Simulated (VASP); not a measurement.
# YC2 (I4/mmm) in VASP: further runs

The runs below take YC2 through single point, with r2SCAN.

All numbers are computed with VASP 6.6.1; they aren't measurements. Logs are shortened: lines on timing, memory, paths and dates and some standing lists are left out, and cuts for length are marked.

**1. The cell of the first run**

It takes space group I4/mmm (No. 139, tetragonal). The conventional cell has a = 3.631 Å, b = 3.631 Å, c = 6.149 Å, α = 90.00°, β = 90.00°, γ = 90.00°. Y (site symmetry 4/mmm) has 10 C at 2.43 to 2.65 Å within 3.2 Å. Within 1.7 Å of C (site symmetry 4mm) lie 1 C at 1.29 Å.

**2. Single point, r2SCAN (13.51 Å³/atom)**

POSCAR reads:

```
YC2
1.0
   -1.8152892617      1.8152892617      3.0744195618
    1.8152892617     -1.8152892617      3.0744195618
    1.8152892617      1.8152892617     -3.0744195618
Y C
1 2
Direct
    0.0000000000      0.0000000000      0.0000000000
    0.3950118414      0.3950118414      0.0000000000
    0.6049881586      0.6049881586      0.0000000000
```

INCAR.step1 reads:

```
  PREC = Accurate
  ENCUT = 520
  ISMEAR = 0
  SIGMA = 0.1
  LREAL = False
  LASPH = True
  NELM = 60
  NBANDS = 16
  GGA = PE
  ALGO = Normal
  EDIFF = 1E-4
  LWAVE = True
  LCHARG = False
```

INCAR.step2 reads:

```
  PREC = Accurate
  ENCUT = 520
  EDIFF = 1E-6
  ISMEAR = 0
  SIGMA = 0.1
  LREAL = False
  LASPH = True
  NELM = 60
  ALGO = Normal
  ISIF = 2
  LWAVE = False
  LCHARG = False
  METAGGA = R2SCAN
  LMIXTAU = True
  NBANDS = 16
  ISTART = 1
```

KPOINTS reads:

```
Automatic mesh
0
Gamma
  16 16 16
```

Potentials or basis: VASP PAW PBE potentials, release 64 (Y_sv, C).

Launch:

```
$ cat potpaw_PBE.64/Y_sv/POTCAR potpaw_PBE.64/C/POTCAR > POTCAR
$ cp INCAR.step1 INCAR
$ mpirun -np 1 vasp_std > vasp.out
$ cp INCAR.step2 INCAR
$ mpirun -np 1 vasp_std > vasp.out
```

OUTCAR:

```text
PREC = Accurate
   ENCUT = 520
   EDIFF = 1E-6
   ISMEAR = 0
   LREAL = False
   LASPH = True
   NELM = 60
   ISIF = 2
   METAGGA = R2SCAN
   ISTART = 1

 ion  position               nearest neighbor table
   1  0.000  0.000  0.000-   2 2.43   3 2.43   3 2.65   2 2.65   3 2.65   3 2.65   3 2.65   2 2.65
                             2 2.65   2 2.65
   2  0.395  0.395  0.000-   3 1.29   1 2.43   1 2.65   1 2.65   1 2.65   1 2.65
   3  0.605  0.605  0.000-   2 1.29   1 2.43   1 2.65   1 2.65   1 2.65   1 2.65

  LATTYP: Found a body centered tetragonal cell.
 ALAT       =     3.6305785234
 C/A-ratio  =     1.6936251575

  Lattice vectors:

 A1 = (  -1.8152892617,   1.8152892617,   3.0744195618)
 A2 = (   1.8152892617,  -1.8152892617,   3.0744195618)
 A3 = (   1.8152892617,   1.8152892617,  -3.0744195618)

Analysis of symmetry for initial positions (statically):
=====================================================================
 Subroutine PRICEL returns:
 Original cell was already a primitive cell.

 Routine SETGRP: Setting up the symmetry group for a
 body centered tetragonal supercell.

 Subroutine GETGRP returns: Found 16 space group operations
 (whereof 16 operations were pure point group operations)
 out of a pool of 16 trial point group operations.

The static configuration has the point symmetry D_4h.

Analysis of symmetry for dynamics (positions and initial velocities):
=====================================================================
 Subroutine PRICEL returns:
 Original cell was already a primitive cell.

 Routine SETGRP: Setting up the symmetry group for a
 body centered tetragonal supercell.

 Subroutine GETGRP returns: Found 16 space group operations
 (whereof 16 operations were pure point group operations)
 out of a pool of 16 trial point group operations.

The dynamic configuration has the point symmetry D_4h.

 Subroutine INISYM returns: Found 16 space group operations
 (whereof 16 operations are pure point group operations),
 and found     1 'primitive' translations

----------------------------------------------------------------------------------------

                                     Primitive cell

  volume of cell :      40.5242

  direct lattice vectors                    reciprocal lattice vectors
    -1.815289262  1.815289262  3.074419562     0.000000000  0.275438196  0.162632325
     1.815289262 -1.815289262  3.074419562     0.275438196  0.000000000  0.162632325
     1.815289262  1.815289262 -3.074419562     0.275438196  0.275438196  0.000000000

  length of vectors
     4.005322190  4.005322190  4.005322190     0.319867899  0.319867899  0.389528433

  position of ions in fractional coordinates (direct lattice)
     0.000000000  0.000000000  0.000000000
     0.395011841  0.395011841  0.000000000
     0.604988159  0.604988159  0.000000000

  ion indices of the primitive-cell ions
   primitive index   ion index
                 1           1
                 2           2
                 3           3

----------------------------------------------------------------------------------------

 KPOINTS: Automatic mesh

Automatic generation of k-mesh.
 Grid dimensions read from file:
 generate k-points for:   16   16   16

 Generating k-lattice:

  Cartesian coordinates                     Fractional coordinates (reciprocal lattice)
     0.000000000  0.017214887  0.010164520     0.062500000  0.000000000 -0.000000000
     0.017214887  0.000000000  0.010164520     0.000000000  0.062500000 -0.000000000
     0.017214887  0.017214887  0.000000000     0.000000000  0.000000000  0.062500000

  Length of vectors
     0.019991744  0.019991744  0.024345527

  Shift w.r.t. Gamma in fractional coordinates (k-lattice)
     0.000000000  0.000000000  0.000000000

 Subroutine IBZKPT returns following result:
 ===========================================

 Found    349 irreducible k-points:

 Following reciprocal coordinates:
            Coordinates               Weight
  0.000000  0.000000  0.000000      1.000000
  0.062500  0.000000 -0.000000      8.000000
[... 51 lines left out ...]
      6      -1.3778      2.00000
[... 8 lines left out ...]
     15      13.3247      0.00000
     16      13.6337      0.00000

 k-point     4 :       0.1875    0.0000    0.0000
  band No.  band energies     occupation
      1     -38.8031      2.00000
      2     -18.2999      2.00000
      3     -18.1222      2.00000
      4     -17.9645      2.00000
      5     -11.1476      2.00000
      6      -1.7325      2.00000
[... 8 lines left out ...]
     15      12.6187      0.00000
     16      13.1230      0.00000

 k-point     5 :       0.2500    0.0000   -0.0000
  band No.  band energies     occupation
      1     -38.7960      2.00000
      2     -18.4045      2.00000
      3     -18.1184      2.00000
      4     -17.9835      2.00000
      5     -10.9526      2.00000
      6      -2.0827      2.00000
[... 8 lines left out ...]
     15      11.8894      0.00000
     16      12.4397      0.00000

 k-point     6 :       0.3125    0.0000    0.0000
  band No.  band energies     occupation
      1     -38.7890      2.00000
      2     -18.5062      2.00000
      3     -18.1146      2.00000
      4     -18.0013      2.00000
      5     -10.7570      2.00000
      6      -2.3989      2.00000
[... 8 lines left out ...]
     15      11.4662      0.00000
     16      11.6312      0.00000
[... 267 lines left out ...]
 k-point    21 :      -0.2500    0.0625    0.0000
  band No.  band energies     occupation
      1     -38.7963      2.00000
      2     -18.3929      2.00000
      3     -18.1299      2.00000
      4     -17.9731      2.00000
      5     -10.9740      2.00000
      6      -1.8090      2.00000
[... 8 lines left out ...]
     15      11.7569      0.00000
     16      13.0725      0.00000

 k-point    22 :      -0.1875    0.0625    0.0000
  band No.  band energies     occupation
      1     -38.8031      2.00000
      2     -18.2925      2.00000
      3     -18.1345      2.00000
      4     -17.9544      2.00000
      5     -11.1550      2.00000
      6      -1.4257      2.00000
[... 8 lines left out ...]
     15      12.4538      0.00000
     16      13.6173      0.00000

 k-point    23 :      -0.1250    0.0625    0.0000
  band No.  band energies     occupation
      1     -38.8087      2.00000
      2     -18.2074      2.00000
      3     -18.1384      2.00000
      4     -17.9390      2.00000
      5     -11.3046      2.00000
      6      -1.0723      2.00000
[... 8 lines left out ...]
     15      13.1108      0.00000
     16      13.9665      0.00000

 k-point    24 :      -0.0625    0.0625    0.0000
  band No.  band energies     occupation
      1     -38.8122      2.00000
      2     -18.1552      2.00000
      3     -18.1379      2.00000
      4     -17.9305      2.00000
      5     -11.3995      2.00000
      6      -0.9015      2.00000
[... 8 lines left out ...]
     15      13.6118      0.00000
     16      13.9933      0.00000

 [... further k-points ...]

------------------------ aborting loop because EDIFF is reached ----------------------------------------

  FORCE on cell =-STRESS in cart. coord.  units (eV):
  Direction    XX          YY          ZZ          XY          YZ          ZX
  --------------------------------------------------------------------------------------
  -------------------------------------------------------------------------------------
  Total        0.9504569      0.9504569      1.1007361      0.0000000      0.0000000      0.0000000
  in kB       37.5775294     37.5775294     43.5190084      0.0000000      0.0000000      0.0000000
  external PRESSURE =      39.5580224 kB  Pullay stress =       0.0000000 kB

 VOLUME and BASIS-vectors are now :
 -----------------------------------------------------------------------------
  energy-cutoff  :      520.00
  volume of cell :       40.52
      direct lattice vectors                 reciprocal lattice vectors
    -1.815289262  1.815289262  3.074419562     0.000000000  0.275438196  0.162632325
     1.815289262 -1.815289262  3.074419562     0.275438196  0.000000000  0.162632325
     1.815289262  1.815289262 -3.074419562     0.275438196  0.275438196  0.000000000

 POSITION                                       TOTAL-FORCE (eV/Angst)
 -----------------------------------------------------------------------------------
      0.00000      0.00000      0.00000        -0.000000     -0.000000     -0.000000
      0.00000      0.00000      2.42886         0.000000      0.000000     -0.178116
      0.00000      0.00000      3.71997         0.000000      0.000000      0.178116
 -----------------------------------------------------------------------------------
    total drift:                                0.000000      0.000000      0.000000

  FREE ENERGIE OF THE ION-ELECTRON SYSTEM (eV)
  ---------------------------------------------------
  free  energy   TOTEN  =       -41.2735719096 eV

  energy  without entropy=      -41.2701309986  energy(sigma->0) =      -41.27185145
```

Run time: 26 min. Hardware: 1 thread of Intel Xeon 8259CL, shared host; peak memory 0.38 GiB.

Results:

```
Free energy            : -41.2736 eV
Pressure               : 4.0 GPa
Largest force          : 0.178 eV/Å
Band gap on the k mesh : zero (an odd number of electrons rules out a gap without spin polarisation)
```

Forces on the atoms (eV/Å):
```
Y    0.000  0.000  0.000
C    0.000  0.000 -0.178
C    0.000  0.000  0.178
```

Levels at points of the mesh, in eV from the Fermi level:
| k point | band 6 | band 7 | band 8 | band 9 | band 10 | band 11 | band 12 | band 13 |
| --- | --- | --- | --- | --- | --- | --- | --- | --- |
| (0.00, 0.00, 0.00) | -6.27 | -5.42 | -3.61 | -3.61 | -0.57 | -0.57 | 0.59 | 2.94 |
| (0.50, 0.00, 0.00) | -8.23 | -5.92 | -5.33 | -3.57 | 2.03 | 3.07 | 3.62 | 3.96 |
| (0.50, 0.50, 0.00) | -6.28 | -5.52 | -4.41 | -4.15 | -3.03 | 2.73 | 4.55 | 5.61 |
| (0.50, 0.50, 0.50) | -7.89 | -4.34 | -4.34 | -3.09 | -0.74 | 3.92 | 4.22 | 4.22 |

Caveat: the cell stands under pressure; the PAW data sets were made with another functional, which shifts forces and pressure a little; an odd number of electrons without spin polarisation forces a metal; a magnetic or distorted state may lie lower.

**3. Single point, r2SCAN (14.34 Å³/atom)**

This run uses another cell than the first one, of 14.34 Å³/atom.

POSCAR reads:

```
YC2
1.0
   -1.8597638138      1.8597638138      3.1103174437
    1.8597638138     -1.8597638138      3.1103174437
    1.8597638138      1.8597638138     -3.1103174437
Y C
1 2
Direct
    0.0000000000      0.0000000000      0.0000000000
    0.3959866841      0.3959866841      0.0000000000
    0.6040133159      0.6040133159      0.0000000000
```

INCAR.step1 reads:

```
PREC = Accurate
ENCUT = 520
ISMEAR = 0
SIGMA = 0.1
LREAL = False
LASPH = True
NELM = 100
NBANDS = 16
GGA = PE
ALGO = Normal
EDIFF = 1E-4
LWAVE = True
LCHARG = False
```

INCAR.step2 reads:

```
PREC = Accurate
ENCUT = 520
EDIFF = 1E-6
ISMEAR = 0
SIGMA = 0.1
LREAL = False
LASPH = True
NELM = 100
ALGO = Normal
ISIF = 2
LWAVE = False
LCHARG = True
METAGGA = R2SCAN
LMIXTAU = True
LELF = True
LVHAR = True
NBANDS = 16
ISTART = 1
```

KPOINTS is that of step 2.

Potentials or basis: VASP PAW PBE potentials, release 64 (Y_sv, C).

Launch:

```
$ cat potpaw_PBE.64/Y_sv/POTCAR potpaw_PBE.64/C/POTCAR > POTCAR
$ cp INCAR.step1 INCAR
$ mpirun -np 1 vasp_std > vasp.out
$ cp INCAR.step2 INCAR
$ mpirun -np 1 vasp_std > vasp.out
```

Wall time 28 min (1 thread of Intel Xeon 8259CL, shared host); peak memory 0.4 GiB.

It converged, with:

```
Free energy            : -41.2759 eV
Pressure               : -2.9 GPa
Largest force          : 0.165 eV/Å
Band gap on the k mesh : zero (an odd number of electrons rules out a gap without spin polarisation)
```

Forces in eV/Å, atoms in the order of the input:
```
Y    0.000  0.000  0.000
C    0.000  0.000 -0.165
C    0.000  0.000  0.165
```

Stress tensor (GPa, compression positive):
```
-3.14  0.00  0.00
 0.00 -3.14  0.00
 0.00  0.00 -2.55
```

Levels at points of the mesh, in eV from the Fermi level:
```tsv
k point	band 7	band 8	band 9	band 10	band 11	band 12
(0.00, 0.00, 0.00)	-5.53	-3.69	-3.69	-0.54	-0.54	0.58
(0.50, 0.00, 0.00)	-5.83	-5.24	-3.63	1.96	3.00	3.33
(0.50, 0.50, 0.00)	-5.56	-4.42	-4.24	-2.83	2.73	4.07
(0.50, 0.50, 0.50)	-4.41	-4.41	-3.22	-0.71	3.60	4.09
```

Caveat: the PAW data sets were made with another functional, which shifts forces and pressure a little; an odd number of electrons without spin polarisation forces a metal; a magnetic or distorted state may lie lower.

**4. Single point, r2SCAN (14.76 Å³/atom)**

This run uses another cell than the first one, of 14.76 Å³/atom.

POSCAR reads:

```
YC2
1.0
   -1.8818358620      1.8818358620      3.1262626484
    1.8818358620     -1.8818358620      3.1262626484
    1.8818358620      1.8818358620     -3.1262626484
Y C
1 2
Direct
    0.0000000000      0.0000000000      0.0000000000
    0.3964300928      0.3964300928      0.0000000000
    0.6035699072      0.6035699072      0.0000000000
```

INCAR.step1 reads:

```
SYSTEM = YC2
ALGO = Normal ; EDIFF = 1E-4
ENCUT = 520 ; GGA = PE
ISMEAR = 0 ; LASPH = .True.
LCHARG = .False. ; LREAL = .False.
LWAVE = .True. ; NBANDS = 16
NELM = 80 ; PREC = Accurate
SIGMA = 0.1
```

INCAR.step2 reads:

```
SYSTEM = YC2
ALGO = Normal ; EDIFF = 1E-7
ENCUT = 520 ; ISIF = 2
ISMEAR = 0 ; ISTART = 1
LASPH = .True. ; LCHARG = .False.
LMIXTAU = .True. ; LREAL = .False.
LWAVE = .False. ; METAGGA = R2SCAN
NBANDS = 16 ; NELM = 80
PREC = Accurate ; SIGMA = 0.1
```

KPOINTS reads:

```
k-points
0
Gamma
  16 16 16
  0 0 0
```

Launch:

```
$ cat potpaw_PBE.64/Y_sv/POTCAR potpaw_PBE.64/C/POTCAR > POTCAR
$ cp INCAR.step1 INCAR
$ mpirun -np 1 vasp_std > vasp.out
$ cp INCAR.step2 INCAR
$ mpirun -np 1 vasp_std > vasp.out
```

Run time: 21 min. Hardware: 1 thread of Intel Xeon 8259CL, shared host; peak memory 0.41 GiB.

It converged, with:

- Free energy: -41.2409 eV
- Pressure: -5.6 GPa
- Largest force: 0.165 eV/Å
- Band gap on the k mesh: zero (an odd number of electrons rules out a gap without spin polarisation)

Forces in eV/Å, atoms in the order of the input:
```
Y    0.000  0.000  0.000
C    0.000  0.000 -0.165
C    0.000  0.000  0.165
```

Stress tensor (GPa, compression positive):
```
-5.81  0.00  0.00
 0.00 -5.81  0.00
 0.00  0.00 -5.24
```

Levels at points of the mesh, in eV from the Fermi level:
```
           k point  band 6  band 7  band 8  band 9  band 10  band 11  band 12  band 13
(0.00, 0.00, 0.00)   -6.10   -5.58   -3.73   -3.73    -0.53    -0.53     0.57     2.30
(0.50, 0.00, 0.00)   -8.05   -5.79   -5.19   -3.65     1.93     2.96     3.19     3.51
(0.50, 0.50, 0.00)   -6.39   -5.57   -4.43   -4.28    -2.74     2.74     3.85     4.85
(0.50, 0.50, 0.50)   -7.86   -4.43   -4.43   -3.28    -0.69     3.45     3.89     4.02
```

Caveat: the cell stands under tension; the PAW data sets were made with another functional, which shifts forces and pressure a little; an odd number of electrons without spin polarisation forces a metal; a magnetic or distorted state may lie lower.

**5. Single point, r2SCAN**

This run uses another cell than the first one, of 13.95 Å³/atom.

POSCAR reads:

```
YC2
1.0
   -1.8385500000      1.8385500000      3.0941000000
    1.8385500000     -1.8385500000      3.0941000000
    1.8385500000      1.8385500000     -3.0941000000
Y C
1 2
Direct
    0.0000000000      0.0000000000      0.0000000000
    0.3951000000      0.3951000000      0.0000000000
    0.6049000000      0.6049000000      0.0000000000
```

INCAR.step1 reads:

```
SYSTEM = YC2
PREC = Accurate ; ENCUT = 1430
ISMEAR = 0 ; SIGMA = 0.1
LREAL = .FALSE. ; LASPH = .TRUE.
NELM = 120 ; NBANDS = 16
GGA = PE ; ALGO = Normal
EDIFF = 1E-5 ; LWAVE = .TRUE.
LCHARG = .FALSE. ; GGA_COMPAT = .FALSE.
```

INCAR.step2 reads:

```
SYSTEM = YC2
PREC = Accurate ; ENCUT = 1430
EDIFF = 1E-6 ; ISMEAR = 0
SIGMA = 0.1 ; LREAL = .FALSE.
LASPH = .TRUE. ; NELM = 120
ALGO = Normal ; ISIF = 2
LWAVE = .FALSE. ; LCHARG = .TRUE.
METAGGA = R2SCAN ; LMIXTAU = .TRUE.
LELF = .TRUE. ; LVHAR = .TRUE.
NBANDS = 16 ; ISTART = 1
GGA_COMPAT = .FALSE.
```

KPOINTS reads:

```
Automatic mesh
0
G
  8 8 8
  0 0 0
```

Potentials or basis: VASP PAW PBE potentials, release 64 (Y_sv, C_h).

Launch:

```
$ cat potpaw_PBE.64/Y_sv/POTCAR potpaw_PBE.64/C_h/POTCAR > POTCAR
$ cp INCAR.step1 INCAR
$ mpirun -np 1 vasp_std > vasp.out
$ cp INCAR.step2 INCAR
$ mpirun -np 1 vasp_std > vasp.out
```

Wall time 28 min (1 thread of Intel Xeon Platinum 8375C at 2.90GHz (Ice Lake), shared host); peak memory 0.58 GiB.

Results (log left out):

| Item | Value |
| --- | --- |
| Free energy | -41.3505 eV |
| Pressure | -0.7 GPa |
| Largest force | 0.354 eV/Å |
| Band gap on the k mesh | zero (an odd number of electrons rules out a gap without spin polarisation) |

Forces in eV/Å, atoms in the order of the input:
```
Y    0.000  0.000  0.000
C    0.000  0.000  0.354
C    0.000  0.000 -0.354
```

Stress tensor (GPa, compression positive):
```
 0.14  0.00  0.00
 0.00  0.14  0.00
 0.00  0.00 -2.32
```

Levels at points of the mesh, in eV from the Fermi level:
| k point | band 6 | band 7 | band 8 | band 9 | band 10 | band 11 | band 12 | band 13 | band 14 | band 15 |
| --- | --- | --- | --- | --- | --- | --- | --- | --- | --- | --- |
| (0.00, 0.00, 0.00) | -6.16 | -5.46 | -3.58 | -3.58 | -0.54 | -0.54 | 0.62 | 2.75 | 3.14 | 8.27 |
| (0.50, 0.00, 0.00) | -8.14 | -5.82 | -5.22 | -3.56 | 2.00 | 3.03 | 3.50 | 3.83 | 3.92 | 6.26 |
| (0.50, 0.50, 0.00) | -6.30 | -5.49 | -4.37 | -4.13 | -2.90 | 2.76 | 4.34 | 5.37 | 6.28 | 6.51 |
| (0.50, 0.50, 0.50) | -7.86 | -4.32 | -4.32 | -3.12 | -0.68 | 3.79 | 4.17 | 4.17 | 4.50 | 5.43 |

Caveat: the PAW data sets were made with another functional, which shifts forces and pressure a little; an odd number of electrons without spin polarisation forces a metal; a magnetic or distorted state may lie lower.

**6. Summary**

| potentials or basis | cell | k mesh | cutoff (eV) | gap on the mesh (eV) | pressure (GPa) | largest force (eV/Å) |
| --- | --- | --- | --- | --- | --- | --- |
| VASP PAW PBE potentials, release 64 (Y_sv, C) | a = 4.005 Å, angles 126.1, 126.1, 79.7°, 3 atoms, atomic positions A | 16 × 16 × 16 | 520 | none | 4.0 | 0.18 |
| VASP PAW PBE potentials, release 64 (Y_sv, C) | a = 4.073 Å, angles 125.7, 125.7, 80.4°, 3 atoms, atomic positions B | 16 × 16 × 16 | 520 | none | -2.9 | 0.17 |
| VASP PAW PBE potentials, release 64 (Y_sv, C) | a = 4.106 Å, angles 125.4, 125.4, 80.8°, 3 atoms, atomic positions C | 16 × 16 × 16 | 520 | none | -5.6 | 0.17 |
| VASP PAW PBE potentials, release 64 (Y_sv, C_h) | a = 4.042 Å, angles 125.9, 125.9, 80.1°, 3 atoms, atomic positions A | 8 × 8 × 8 | 1430 | none | -0.7 | 0.35 |

Alike in all rows: task single point; level r2SCAN; no spin polarisation; smearing gaussian 0.1 eV.

Caveats: the PAW data sets were made with another functional, which shifts forces and pressure a little; an odd number of electrons without spin polarisation forces a metal; a magnetic or distorted state may lie lower; the cell stands under pressure (at least some runs); the cell stands under tension (at least some runs).

Absolute energies hang on the potentials; compare differences alone.
